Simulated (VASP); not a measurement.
# How U changes ZnCu2SnS4, part 2 of 3

Aim: follow the moments and the gap of ZnCu2SnS4 as U grows. The start is a cell from a database of measured crystal structures.

VASP 6.6.1, plane waves and PAW; the level of theory is named at each step.

So far, gap on the k-mesh (eV): step 2 (series over U, start order fm, U 0) 0.620; step 3 (series over U, start order AFM, U 0) 0.621.

### Step 4. Series over U, start order fm, U 3

This step: r2SCAN, DFT+U (Cu d 3 eV), spin-polarised from a ferromagnetic start; plane waves and PAW (Sn, Zn, Cu, S) (VASP 6.6.1).

INCAR reads:

```
SYSTEM = ZnCu2SnS4
PREC = Normal
ENCUT = 360
EDIFF = 1E-06
NELM = 150
ISMEAR = 0
SIGMA = 0.05
LREAL = .FALSE.
ALGO = Normal
METAGGA = R2SCAN
LASPH = .TRUE.
NBANDS = 40
ISPIN = 2
MAGMOM = 0 0 0.6 0.6 0 0 0 0
LDAU = .TRUE.
LDAUTYPE = 2
LDAUL = -1 -1 2 -1
LDAUU = 0 0 3 0
LDAUJ = 0 0 0 0
LDAUPRINT = 1
LMAXMIX = 4
LORBIT = 11
LWAVE = .FALSE.
LCHARG = .FALSE.
AMIX = 0.2
BMIX = 1E-04
AMIX_MAG = 0.8
BMIX_MAG = 1E-04
NEDOS = 1200
```

POSCAR reads:

```
ZnCu2SnS4
1.0
   -2.7171000000      2.7171000000      5.4248000000
    2.7171000000     -2.7171000000      5.4248000000
    2.7171000000      2.7171000000     -5.4248000000
Sn Zn Cu S
1 1 2 4
Direct
    0.5000000000      0.5000000000      0.0000000000
    0.2500000000      0.7500000000      0.5000000000
    0.7500000000      0.2500000000      0.5000000000
    0.0000000000      0.0000000000      0.0000000000
    0.6279900000      0.6283900000      0.5128000000
    0.8848100000      0.3720100000      0.0004000000
    0.1155900000      0.1151900000      0.4872000000
    0.3716100000      0.8844100000      0.9996000000
```

KPOINTS reads:

```
Automatic mesh
0
Gamma
5 5 5
0 0 0
```

PAW data sets: Sn, Zn, Cu and S (PBE family, release 64).

Command:

```
$ mpirun -np 1 vasp_std
```

Log:

```text
[... set-up lines as in an earlier step ...]
 entering main loop
       N       E                     dE             d eps       ncg     rms          rms(c)
DAV:   1     0.412159474590E+03    0.41216E+03   -0.21607E+04  3360   0.135E+03
DAV:   2    -0.376748240175E+02   -0.44983E+03   -0.42602E+03  3536   0.350E+02
DAV:   3    -0.983774754151E+02   -0.60703E+02   -0.59435E+02  4368   0.148E+02
DAV:   4    -0.101835617942E+03   -0.34581E+01   -0.34425E+01  4616   0.366E+01
[...]
DAV:  17    -0.901257307870E+02   -0.19036E-05   -0.17551E-06  2880   0.101E-02    0.110E-02
DAV:  18    -0.901257292542E+02    0.15328E-05   -0.31026E-06  3312   0.410E-02    0.402E-03
DAV:  19    -0.901257293176E+02   -0.63421E-07   -0.79785E-07  2616   0.913E-03
   1 F= -.90125729E+02 E0= -.90125729E+02  d E =-.270898E-11  mag=     0.0000
```

It took 2.9 min on 1 MPI rank of Intel Xeon 6975P-C (Granite Rapids), shared host; peak memory 0.3 GiB.

From OUTCAR (step 4):

```text
  Total       -0.2931552     -0.2931552     -0.4343784      0.0000077      0.0000000      0.0000000
  in kB       -2.9319272     -2.9319272     -4.3443399      0.0000772      0.0000000      0.0000000
  external PRESSURE =      -3.4027314 kB  Pullay stress =       0.0000000 kB

 POSITION                                       TOTAL-FORCE (eV/Angst)
 -----------------------------------------------------------------------------------
      0.00000      0.00000      5.42480         0.000000     -0.000000     -0.000000
      2.71710      0.00000      2.71240         0.000000     -0.000000     -0.000000
      0.00000      2.71710      2.71240         0.000000     -0.000000     -0.000000
      0.00000      0.00000      0.00000         0.000000     -0.000000     -0.000000
      1.39442      1.39224      4.03377         0.057744      0.310514     -0.106432
     -1.39224      1.39442      6.81583        -0.310514      0.057744      0.106432
      1.32268      1.32486     -1.39103        -0.057744     -0.310514     -0.106432
      4.10934      1.32268      1.39103         0.310514     -0.057744      0.106432
 -----------------------------------------------------------------------------------
    total drift:                                0.003472      0.003472      0.001347

  FREE ENERGIE OF THE ION-ELECTRON SYSTEM (eV)
  ---------------------------------------------------
  free  energy   TOTEN  =       -90.1257293176 eV

  energy  without entropy=      -90.1257293176  energy(sigma->0) =      -90.12572932

 magnetization (x)
# of ion       s       p       d       tot
------------------------------------------
    1       -0.000  -0.000  -0.000  -0.000
    2       -0.000  -0.000   0.000  -0.000
    3       -0.000  -0.000   0.000   0.000
    4       -0.000  -0.000   0.000   0.000
    5        0.000   0.000   0.000   0.000
    6        0.000   0.000   0.000   0.000
    7        0.000   0.000   0.000   0.000
    8        0.000   0.000   0.000   0.000
--------------------------------------------------
tot          0.000   0.000   0.000   0.000

[... 2 parts as in an earlier step ...]

[... 1 further part left out ...]
[key lines of the parts left out:]
E-fermi :   4.1809
```

Energy at zero smearing: -90.12573 eV.

The run ends at a pressure of -0.34 GPa, with forces up to 0.33 eV/Å.

### Step 5. Series over U, start order AFM, U 3

This step: r2SCAN, DFT+U (Cu d 3 eV), spin-polarised from an antiferromagnetic start; plane waves and PAW (Sn, Zn, Cu, S) (VASP 6.6.1).

INCAR, as its differences from that of step 4:

```diff
@@ -13,3 +13,3 @@
 ISPIN = 2
-MAGMOM = 0 0 0.6 0.6 0 0 0 0
+MAGMOM = 0 0 0.6 -0.6 0 0 0 0
 LDAU = .TRUE.
```

POSCAR is that of step 4.

KPOINTS is that of step 4.

Command:

```
$ mpirun -np 1 vasp_std
```

Log:

```text
[... set-up lines as in an earlier step ...]
 entering main loop
       N       E                     dE             d eps       ncg     rms          rms(c)
DAV:   1     0.412010398256E+03    0.41201E+03   -0.21826E+04  3360   0.136E+03
DAV:   2    -0.373541967539E+02   -0.44936E+03   -0.42609E+03  3520   0.350E+02
DAV:   3    -0.982318135016E+02   -0.60878E+02   -0.59529E+02  4344   0.148E+02
DAV:   4    -0.101845680484E+03   -0.36139E+01   -0.35978E+01  4720   0.371E+01
[...]
DAV:  15    -0.901257288906E+02   -0.11005E-04   -0.15006E-04  5448   0.169E-01    0.454E-02
DAV:  16    -0.901257300157E+02   -0.11252E-05   -0.19371E-05  4968   0.392E-02    0.371E-02
DAV:  17    -0.901257308741E+02   -0.85839E-06   -0.57580E-06  4400   0.252E-02
   1 F= -.90125731E+02 E0= -.90125731E+02  d E =-.284140E-11  mag=    -0.0000
```

Wall time 2.7 min (1 MPI rank); peak memory 0.29 GiB.

OUTCAR, selected parts (step 5):

```text
  Total       -0.3321594     -0.3321594     -0.4733959      0.0000077      0.0000000      0.0000000
  in kB       -3.3220189     -3.3220189     -4.7345657      0.0000770      0.0000000      0.0000000
  external PRESSURE =      -3.7928679 kB  Pullay stress =       0.0000000 kB

 POSITION                                       TOTAL-FORCE (eV/Angst)
 -----------------------------------------------------------------------------------
      0.00000      0.00000      5.42480        -0.000000      0.000000      0.000000
      2.71710      0.00000      2.71240        -0.000000      0.000000      0.000000
      0.00000      2.71710      2.71240        -0.000000      0.000000      0.000000
      0.00000      0.00000      0.00000        -0.000000      0.000000     -0.000000
      1.39442      1.39224      4.03377         0.057123      0.309275     -0.106507
     -1.39224      1.39442      6.81583        -0.309275      0.057123      0.106507
      1.32268      1.32486     -1.39103        -0.057123     -0.309275     -0.106507
      4.10934      1.32268      1.39103         0.309275     -0.057123      0.106507
 -----------------------------------------------------------------------------------
    total drift:                                0.003472      0.003472      0.001347

  FREE ENERGIE OF THE ION-ELECTRON SYSTEM (eV)
  ---------------------------------------------------
  free  energy   TOTEN  =       -90.1257308741 eV

  energy  without entropy=      -90.1257308741  energy(sigma->0) =      -90.12573087

 magnetization (x)
# of ion       s       p       d       tot
------------------------------------------
    1        0.000   0.000  -0.000   0.000
    2        0.000   0.000  -0.000   0.000
    3       -0.000  -0.000   0.000  -0.000
    4        0.000   0.000  -0.000   0.000
    5       -0.000   0.000   0.000   0.000
    6       -0.000   0.000   0.000   0.000
    7       -0.000   0.000   0.000   0.000
    8       -0.000   0.000   0.000   0.000
--------------------------------------------------
tot         -0.000   0.000   0.000   0.000

[... 2 parts as in an earlier step ...]

[... 1 further part left out ...]
[key lines of the parts left out:]
E-fermi :   4.1810
```

Energy at zero smearing: -90.12573 eV.

The run ends at a pressure of -0.38 GPa, with forces up to 0.33 eV/Å.

### Step 6. Series over U, start order fm, U 5

This step: r2SCAN, DFT+U (Cu d 5 eV), spin-polarised from a ferromagnetic start; plane waves and PAW (Sn, Zn, Cu, S) (VASP 6.6.1).

INCAR, as its differences from that of step 5:

```diff
@@ -13,3 +13,3 @@
 ISPIN = 2
-MAGMOM = 0 0 0.6 -0.6 0 0 0 0
+MAGMOM = 0 0 0.6 0.6 0 0 0 0
 LDAU = .TRUE.
@@ -17,3 +17,3 @@
 LDAUL = -1 -1 2 -1
-LDAUU = 0 0 3 0
+LDAUU = 0 0 5 0
 LDAUJ = 0 0 0 0
```

POSCAR is that of step 5.

KPOINTS is that of step 5.

Command:

```
$ mpirun -np 1 vasp_std
```

Log:

```text
[... set-up lines as in an earlier step ...]
 entering main loop
       N       E                     dE             d eps       ncg     rms          rms(c)
DAV:   1     0.412984758477E+03    0.41298E+03   -0.21748E+04  3360   0.136E+03
DAV:   2    -0.354418902059E+02   -0.44843E+03   -0.42473E+03  3552   0.350E+02
DAV:   3    -0.970181065897E+02   -0.61576E+02   -0.60310E+02  4264   0.150E+02
DAV:   4    -0.100552046056E+03   -0.35339E+01   -0.35189E+01  4536   0.367E+01
[...]
DAV:  16    -0.890790227979E+02   -0.15200E-04   -0.38029E-05  5352   0.847E-02    0.184E-02
DAV:  17    -0.890790196996E+02    0.30983E-05   -0.73641E-06  4200   0.628E-02    0.950E-03
DAV:  18    -0.890790197210E+02   -0.21454E-07   -0.28177E-06  3232   0.175E-02
   1 F= -.89079020E+02 E0= -.89079020E+02  d E =-.218399E-11  mag=     0.0000
```

The job ended after 2.8 min (1 MPI rank; peak memory 0.29 GiB).

Parts of OUTCAR (step 6):

```text
  Total       -0.2515284     -0.2515284     -0.4168846      0.0000061      0.0000000      0.0000000
  in kB       -2.5156059     -2.5156059     -4.1693803      0.0000607      0.0000000      0.0000000
  external PRESSURE =      -3.0668640 kB  Pullay stress =       0.0000000 kB

 POSITION                                       TOTAL-FORCE (eV/Angst)
 -----------------------------------------------------------------------------------
      0.00000      0.00000      5.42480        -0.000000      0.000000     -0.000000
      2.71710      0.00000      2.71240        -0.000000      0.000000     -0.000000
      0.00000      2.71710      2.71240        -0.000000      0.000000     -0.000000
      0.00000      0.00000      0.00000        -0.000000      0.000000     -0.000000
      1.39442      1.39224      4.03377         0.035750      0.245109     -0.087756
     -1.39224      1.39442      6.81583        -0.245109      0.035750      0.087756
      1.32268      1.32486     -1.39103        -0.035750     -0.245109     -0.087756
      4.10934      1.32268      1.39103         0.245109     -0.035750      0.087756
 -----------------------------------------------------------------------------------
    total drift:                                0.003483      0.003484      0.001382

  FREE ENERGIE OF THE ION-ELECTRON SYSTEM (eV)
  ---------------------------------------------------
  free  energy   TOTEN  =       -89.0790197210 eV

  energy  without entropy=      -89.0790197210  energy(sigma->0) =      -89.07901972

[... 3 parts as in an earlier step ...]

[... 1 further part left out ...]
[key lines of the parts left out:]
E-fermi :   3.9788
```

Energy at zero smearing: -89.07902 eV.

The run ends at a pressure of -0.31 GPa, with forces up to 0.26 eV/Å.

### Step 7. Series over U, start order AFM, U 5

This step: r2SCAN, DFT+U (Cu d 5 eV), spin-polarised from an antiferromagnetic start; plane waves and PAW (Sn, Zn, Cu, S) (VASP 6.6.1).

INCAR, as its differences from that of step 6:

```diff
@@ -13,3 +13,3 @@
 ISPIN = 2
-MAGMOM = 0 0 0.6 0.6 0 0 0 0
+MAGMOM = 0 0 0.6 -0.6 0 0 0 0
 LDAU = .TRUE.
```

POSCAR is that of step 6.

KPOINTS is that of step 6.

Command:

```
$ mpirun -np 1 vasp_std
```

Log:

```text
[... set-up lines as in an earlier step ...]
 entering main loop
       N       E                     dE             d eps       ncg     rms          rms(c)
DAV:   1     0.412753388315E+03    0.41275E+03   -0.21969E+04  3360   0.137E+03
DAV:   2    -0.351689847715E+02   -0.44792E+03   -0.42445E+03  3560   0.350E+02
DAV:   3    -0.969658307459E+02   -0.61797E+02   -0.60536E+02  4264   0.151E+02
DAV:   4    -0.100549186145E+03   -0.35834E+01   -0.35684E+01  4568   0.367E+01
[...]
DAV:  15    -0.890790197554E+02   -0.11102E-04   -0.16068E-04  5024   0.151E-01    0.393E-02
DAV:  16    -0.890790218636E+02   -0.21081E-05   -0.12751E-05  4008   0.214E-02    0.418E-02
DAV:  17    -0.890790218191E+02    0.44442E-07   -0.34662E-07  2640   0.488E-03
   1 F= -.89079022E+02 E0= -.89079022E+02  d E =-.261550E-11  mag=    -0.0000
```

Run time: 2.7 min. Hardware: 1 MPI rank; peak memory 0.3 GiB.

OUTCAR, selected parts (step 7):

```text
  Total       -0.3622973     -0.3622973     -0.5273620      0.0000060      0.0000000      0.0000000
  in kB       -3.6234368     -3.6234368     -5.2742958      0.0000599      0.0000000      0.0000000
  external PRESSURE =      -4.1737232 kB  Pullay stress =       0.0000000 kB

 POSITION                                       TOTAL-FORCE (eV/Angst)
 -----------------------------------------------------------------------------------
      0.00000      0.00000      5.42480        -0.000000     -0.000000      0.000000
      2.71710      0.00000      2.71240        -0.000000     -0.000000      0.000000
      0.00000      2.71710      2.71240        -0.000000     -0.000000      0.000000
      0.00000      0.00000      0.00000        -0.000000     -0.000000      0.000000
      1.39442      1.39224      4.03377         0.037253      0.248919     -0.088581
     -1.39224      1.39442      6.81583        -0.248919      0.037253      0.088581
      1.32268      1.32486     -1.39103        -0.037253     -0.248919     -0.088581
      4.10934      1.32268      1.39103         0.248919     -0.037253      0.088581
 -----------------------------------------------------------------------------------
    total drift:                                0.003481      0.003483      0.001380

  FREE ENERGIE OF THE ION-ELECTRON SYSTEM (eV)
  ---------------------------------------------------
  free  energy   TOTEN  =       -89.0790218191 eV

  energy  without entropy=      -89.0790218191  energy(sigma->0) =      -89.07902182

 magnetization (x)
# of ion       s       p       d       tot
------------------------------------------
    1       -0.000  -0.000  -0.000  -0.000
    2        0.000   0.000  -0.000   0.000
    3       -0.000   0.000  -0.000  -0.000
    4        0.000  -0.000   0.000   0.000
    5        0.000  -0.000   0.000  -0.000
    6        0.000  -0.000   0.000  -0.000
    7        0.000  -0.000   0.000  -0.000
    8        0.000  -0.000   0.000  -0.000
--------------------------------------------------
tot          0.000  -0.000  -0.000  -0.000

[... 2 parts as in an earlier step ...]

[... 1 further part left out ...]
[key lines of the parts left out:]
E-fermi :   3.9781
```

Energy at zero smearing: -89.07902 eV.

The run ends at a pressure of -0.42 GPa, with forces up to 0.27 eV/Å.

### Step 8. Series over U, start order fm, U 6

This step: r2SCAN, DFT+U (Cu d 6 eV), spin-polarised from a ferromagnetic start; plane waves and PAW (Sn, Zn, Cu, S) (VASP 6.6.1).

INCAR, as its differences from that of step 7:

```diff
@@ -13,8 +13,8 @@
 ISPIN = 2
-MAGMOM = 0 0 0.6 -0.6 0 0 0 0
+MAGMOM = 0 0 0.6 0.6 0 0 0 0
 LDAU = .TRUE.
-LDAUTYPE = 2
+LDAUTYPE = 4
 LDAUL = -1 -1 2 -1
-LDAUU = 0 0 5 0
-LDAUJ = 0 0 0 0
+LDAUU = 0 0 6 0
+LDAUJ = 0 0 0.5 0
 LDAUPRINT = 1
```

POSCAR is that of step 7.

KPOINTS is that of step 7.

Command:

```
$ mpirun -np 1 vasp_std
```

Log:

```text
[... set-up lines as in an earlier step ...]
 entering main loop
       N       E                     dE             d eps       ncg     rms          rms(c)
DAV:   1     0.413273196157E+03    0.41327E+03   -0.21783E+04  3360   0.136E+03
DAV:   2    -0.349032518143E+02   -0.44818E+03   -0.42443E+03  3568   0.350E+02
DAV:   3    -0.967966275630E+02   -0.61893E+02   -0.60653E+02  4264   0.151E+02
DAV:   4    -0.100304773919E+03   -0.35081E+01   -0.34940E+01  4472   0.365E+01
[...]
DAV:  15    -0.888352233706E+02   -0.10414E-04   -0.70842E-05  5520   0.130E-01    0.334E-02
DAV:  16    -0.888352477199E+02   -0.24349E-04   -0.23931E-05  4944   0.594E-02    0.142E-02
DAV:  17    -0.888352470020E+02    0.71787E-06   -0.43210E-06  3624   0.267E-02
   1 F= -.88835247E+02 E0= -.88835247E+02  d E =-.172205E-10  mag=     0.0000
```

The job ended after 2.8 min (1 MPI rank; peak memory 0.29 GiB).

Parts of OUTCAR (step 8):

```text
  Total       -0.2586877     -0.2586877     -0.4290789      0.0000057      0.0000000      0.0000000
  in kB       -2.5872088     -2.5872088     -4.2913390      0.0000570      0.0000000      0.0000000
  external PRESSURE =      -3.1552522 kB  Pullay stress =       0.0000000 kB

 POSITION                                       TOTAL-FORCE (eV/Angst)
 -----------------------------------------------------------------------------------
      0.00000      0.00000      5.42480        -0.000000     -0.000000      0.000000
      2.71710      0.00000      2.71240        -0.000000     -0.000000      0.000000
      0.00000      2.71710      2.71240        -0.000000     -0.000000      0.000000
      0.00000      0.00000      0.00000        -0.000000     -0.000000      0.000000
      1.39442      1.39224      4.03377         0.031148      0.231040     -0.084038
     -1.39224      1.39442      6.81583        -0.231040      0.031148      0.084038
      1.32268      1.32486     -1.39103        -0.031148     -0.231040     -0.084038
      4.10934      1.32268      1.39103         0.231040     -0.031148      0.084038
 -----------------------------------------------------------------------------------
    total drift:                                0.003486      0.003488      0.001392

  FREE ENERGIE OF THE ION-ELECTRON SYSTEM (eV)
  ---------------------------------------------------
  free  energy   TOTEN  =       -88.8352470020 eV

  energy  without entropy=      -88.8352470020  energy(sigma->0) =      -88.83524700

 magnetization (x)
# of ion       s       p       d       tot
------------------------------------------
    1       -0.000  -0.000  -0.000  -0.000
    2       -0.000  -0.000  -0.000  -0.000
    3        0.000   0.000  -0.000  -0.000
    4        0.000   0.000  -0.000   0.000
    5        0.000  -0.000   0.000  -0.000
    6        0.000  -0.000   0.000  -0.000
    7        0.000  -0.000   0.000  -0.000
    8        0.000  -0.000   0.000  -0.000
--------------------------------------------------
tot          0.000  -0.000  -0.000  -0.000

[... 2 parts as in an earlier step ...]

[... 1 further part left out ...]
[key lines of the parts left out:]
E-fermi :   3.9178
```

Energy at zero smearing: -88.83525 eV.

The run ends at a pressure of -0.32 GPa, with forces up to 0.25 eV/Å.

[end of part 2 of 3]

[Lines on the potential files, build, host, timing and source positions are cut from VASP's logs without a mark.]

[Logs are printed without paths, hosts, clocks, repeated set-up lines and the standing remarks that a program may print on its own settings, such as how far it seeks lower states.]

[Hosts, paths, dates, database ids (printed as entryN), source tags and the programs' standing remarks are cut or masked in the printed files.]

[Runs that stopped without an error message from VASP are left out.]

[In band tables of VASP the shares of atoms and orbitals are scaled to a sum of 1 inside the atoms' spheres.]
